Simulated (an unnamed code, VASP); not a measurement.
# GaAs: VASP beside the unnamed code, part 2 of 2

One calculation is typed for both programs; each brings its own data sets. How far apart do they land? The cell is taken from a series of runs on this material, whose earlier steps may have relaxed, scaled, displaced or heated it; both programs get it as it stands.

VASP 6.6.1 and the unnamed code.

So far: The starting structure; VASP: zone-centre phonons, PBE.

## (3) the unnamed code: zone-centre phonons, PBE

Level of this step: the unnamed code beside VASP: Kohn-Sham DFT, plane waves, PBE (unnamed code).

The unnamed code runs on its PAW soft_1 files.

The same cell, functional, mesh and smearing now go to the unnamed code, which takes its cutoff from its data sets.

input.yaml reads:

```yaml
crystal:
  lattice:
    - [0.0145814188, 2.8870952334, 2.8609977329]
    - [2.8870952334, 0.0145814188, 2.8609977329]
    - [2.9016766522, 2.9016766522, 0.0]
  atoms:
    - { symbol: Ga, position: [-0.0006284641, -0.0006284641, 0.0006284641] }
    - { symbol: As, position: [0.7506284641, 0.7506284641, 0.7493715359] }
kpoints:
  mp_grid: { grid: [12, 12, 12] }
hamiltonian:
  xc: pbe
  pseudopotentials: { kind: paw, paw: { folder: soft_1 } }
scf:
  occupations: { method: gaussian, width: 0.02 }
output:
  eigenvalues: true
phonons:
  method: dfpt
```

Started as:

```
> dft run input.yaml --threads 4 --pin off --max-ram 10240MiB --backend cpu --events-out ev --progress --plain --runs-dir out
```

Numbers of over 12 decimals in the logs are rounded to 6 here.

Log:

```text
zone centre: on kpoints.mp_grid the ground state, and the responses unless they are solved on pairs of k-points, stand on 476 of the mesh's 1728 k-points, reduced under 2 symmetry operations, with k and −k counted as one. Each operation leaves every solved displacement unchanged or reverses it
Engine: dft, aarch64-unknown-linux-gnu
Pseudopotentials: kind: paw
Pseudopotential: Ga, paw, valence charge 13, recommended cutoff 420 eV (normal), soft_1/Ga.paw
Pseudopotential: As, paw, valence charge 15, recommended cutoff 420 eV (normal), soft_1/As.paw
Functional definition: PBE
  parameter kappa = 0.804
  parameter beta = 0.066725
  exchange = pbe_x(kappa = kappa, mu = beta*pi^2/3)
  correlation = pbe_c(beta = beta)
Crystal: 2 atoms, lattice volume = 47.693 Å³
Basis set: ecut = 420 eV, 941 PW (Γ), exchange–correlation on 60×60×60 points (8 copies of the dense FFT grid, shifted against one another)
Bands: 18, of which v1, the nominal top of the filled ones, is band 14 counted from 1 (13 counted from 0)
Symmetry: 4 space group operations
k-points: 476 of 1728 (irreducible under 2 space group operations, time reversal used)
Non-local potential: Ga, projectors of the file, l = 0: 2, l = 1: 2, l = 2: 3, l = 3: 1
Non-local potential: As, projectors of the file, l = 0: 2, l = 1: 2, l = 2: 3, l = 3: 1
PAW form: soft (Blöchl's): semilocal exchange-correlation on the pseudo side does not see the compensation charge
PAW one-centre angular grid: Ga, 590 points (default); XC on 64 Gauss nodes
PAW one-centre angular grid: As, 590 points (default); XC on 64 Gauss nodes
Initial density: superposition of atomic densities (chi_scale 0.1, normalization cell, long waves kept (reshape's long-wave potential 0.00 eV rms))
Initial wavefunctions: pseudopotential atomic-orbital guess
Functional: x = pbe(κ = 0.804, μ = 0.219515), c = pbe(β = 0.066725)
SCF iter   1: F=—  HF=-8639.953208 eV  |F-HF|=—  |Δ(HF+E_count)|=         —  Δρ=4.19e-2  dr2=4.58e-1  ethr=3.10e-3  ⟨swp⟩=6.0  Hψ=40496  notcnv=0
preconditioner: auto → none  [insulator: Δε(μ)=0.096 eV  Ē_g=15.482 eV  σ=0.020 eV  W_gap=1.00  n_scr=14 (ndim 8)  ℏωp=22.8 eV  f_vac=0.006  D(μ)=0.00/eV (n_scr^D=0)  ε∞_Penn≈3.2]
SCF iter   2: F=—  HF=-8639.885316 eV  |F-HF|=—  |Δ(HF+E_count)|=   6.79e-2  Δρ=1.78e-2  dr2=8.52e-2  ethr=1.64e-3  ⟨swp⟩=2.0  Hψ=14279  notcnv=0
SCF iter   3: F=—  HF=-8639.880620 eV  |F-HF|=—  |Δ(HF+E_count)|=   4.70e-3  Δρ=6.09e-3  dr2=1.14e-2  ethr=3.04e-4  ⟨swp⟩=2.0  Hψ=14764  notcnv=0
SCF iter   4: F=—  HF=-8639.871532 eV  |F-HF|=—  |Δ(HF+E_count)|=   9.09e-3  Δρ=8.61e-4  dr2=1.20e-4  ethr=4.07e-5  ⟨swp⟩=3.0  Hψ=15826  notcnv=0
SCF iter   5: F=—  HF=-8639.871618 eV  |F-HF|=—  |Δ(HF+E_count)|=   8.58e-5  Δρ=2.38e-4  dr2=2.04e-5  ethr=4.28e-7  ⟨swp⟩=2.0  Hψ=15233  notcnv=0
SCF iter   6: F=—  HF=-8639.871618 eV  |F-HF|=—  |Δ(HF+E_count)|=   8.98e-7  Δρ=6.77e-5  dr2=1.29e-6  ethr=7.30e-8  ⟨swp⟩=2.0  Hψ=15232  notcnv=0
SCF iter   7: F=—  HF=-8639.871619 eV  |F-HF|=—  |Δ(HF+E_count)|=   3.77e-7  Δρ=1.02e-5  dr2=3.71e-8  ethr=4.59e-9  ⟨swp⟩=2.0  Hψ=15232  notcnv=0
SCF iter   8: F=—  HF=-8639.871619 eV  |F-HF|=—  |Δ(HF+E_count)|=   6.20e-8  Δρ=2.46e-6  dr2=2.00e-9  ethr=1.32e-10  ⟨swp⟩=2.0  Hψ=15233  notcnv=0
SCF iter   9: F=—  HF=-8639.871619 eV  |F-HF|=—  |Δ(HF+E_count)|=   1.14e-9  Δρ=5.30e-7  dr2=1.13e-10  ethr=7.13e-12  ⟨swp⟩=2.0  Hψ=15233  notcnv=0
SCF iter  10: F=-8639.871619 eV  HF=-8639.871619 eV  |F-HF|=0.00e0  |Δ(HF+E_count)|=  4.20e-10  Δρ=3.76e-8  dr2=9.48e-13  ethr=1.00e-12  ⟨swp⟩=6.0  Hψ=38792  notcnv=0
SCF 1 converged in 10 iterations: F = -8639.871619 eV  dr2 = 9.48e-13
  greatest PAW one-centre occupation: 0.999 electrons in one spin orbital (limit 2), on the As atom at site 1 (counted from 0), in its partial waves of l = 2
DFPT response loops at Γ: preconditioner auto → Kerker (q_TF=auto, 2.497 Å⁻¹) (partly filled bands, converged f_vac=0.096); β = 1.00, the filter's whole step (`scf.mixing.beta` (0.50) is not read by the response loops under this deck's `scf.mixing.preconditioner`; to damp them name `kerker` or `kerker_dos`, under which they read `scf.mixing.beta`, and type it under 1.00, their step now; both keys bind the ground state too); Broyden in place of MSR1
SCF converged after 10 iterations
Free energy (F): -8639.871619 eV
Harris-Foulkes:  -8639.871619 eV  (|F-HF|=0.00e0)
Internal energy: -8639.871619 eV  (E = F + TS)
E sigma→0 (E₀):  -8639.871619 eV
Entropy (-TS):   -0.000000 eV (-0.000 meV/atom)
Fermi energy:    7.297054 eV
--- Per-component energies (eV) ---
  E_band       = -336.170105
  E_kinetic    = 208.469152
  E_local      = -3736.592655  (includes V_loc(G=0)·N_el)
  E_nonlocal   = -486.500380
  E_hartree    = 2163.169444
  E_xc         = -133.275918
  E_vxc        = -129.109552  (∫ρ·V_xc dr)
  E_paw        = -4004.656800  (= ΣΔE_a)
  E_vpaw       = -518.775337  (= ΣTr[D̂ρ^β])
  E_aug_tail   = -0.000216  (compensation charges beyond the density's cutoff)
  E_ewald      = -2650.484245
  E_smearing   = -0.000000  (= −TS)
  E_closure    = 0.000000  (closes the sum)
  Σ components = -8639.871619   (vs F -8639.871619, Δ=0.00e0)
--- Band table (eV; the first three rows and the last of 476) ---
  k-point 0: bands = [... 10 lower, -5.1291, 7.1732, 7.2386, 7.2477, 7.3461, 10.9037, 10.9329, 11.0072]
  k-point 1: bands = [... 10 lower, -5.0544, 5.9098, 7.1281, 7.1342, 8.3111, 11.0277, 11.0902, 11.1604]
  k-point 2: bands = [... 10 lower, -4.8367, 4.4995, 6.8857, 6.8913, 8.6621, 11.4233, 11.5048, 11.7355]
  k-point 475: bands = [... 10 lower, -2.8416, 0.6927, 4.6417, 4.7481, 8.7175, 8.8946, 16.9543, 16.9999]
--- Phonons (Γ-DFPT): 4 representative perturbations + reference, on 476 of 1728 k-points (Σ response iterations 12) ---
  k mesh reduced under 2 symmetry operations, with k and −k counted as one. Each operation leaves every solved displacement unchanged or reverses it
  ASR residual: 2.008e-5 → 0.000e0 eV/Å²; symmetrization residual: 2.032e-6 eV/Å²
  ASR residual per site (eV/Å²): 1.08e-5 2.01e-5
  Γ frequencies (cm⁻¹): 0.00 0.00 0.00 248.20 250.08 251.75
  non-analytic LO–TO correction: not included (Born effective charges unavailable; polar crystals: no LO–TO splitting at Γ)
```

Wall time 45 s (4 threads of Arm Neoverse V2, shared host); peak memory 1.4 GiB.

## (4) Comparison

Known differences besides the potentials themselves: the data sets hold 28 valence electrons in the unnamed code (on its PAW soft_1 files) and 18 in VASP; the cutoff is 420 eV in the unnamed code and 500 eV in VASP. Total energies have different zeros and are not compared.

Compared:

```tsv
quantity	unnamed code	VASP	difference
optical mode 1 (cm⁻¹)	248.2	249.1	-0.37 %
optical mode 2 (cm⁻¹)	250.1	250.7	-0.27 %
optical mode 3 (cm⁻¹)	251.8	252.4	-0.24 %
```

Modes are paired by rising frequency, not by their patterns, so a pair may set unlike modes beside each other; they are those without the splitting of longitudinal modes.

## (5) Summary of results

| Quantity | Value |
| --- | --- |
| r.m.s. difference of the optical zone-centre modes, each program's sorted by frequency (zone-centre phonons, PBE) | 0.74 cm⁻¹ |

**Reading.** The r.m.s. difference of the optical zone-centre modes, each program's sorted by frequency is 0.74 cm⁻¹ (zone-centre phonons, PBE). The data sets hold unlike numbers of valence electrons (28 in the unnamed code and 18 in VASP), so part of the differences may come from the potentials. Such differences can come from data sets, numerical settings and the points named under the comparisons, not from the functional's error against experiment.

[Lines on the potential files, build, host, timing and source positions are cut from VASP's logs without a mark.]

[Logs are printed without paths, hosts, clocks, repeated set-up lines and the standing remarks that a program may print on its own settings, such as how far it seeks lower states.]

[Hosts, paths, dates, database ids (printed as entryN), source tags and the programs' standing remarks are cut or masked in the printed files.]

[VASP runs that did not converge can be left out without a line of their own.]
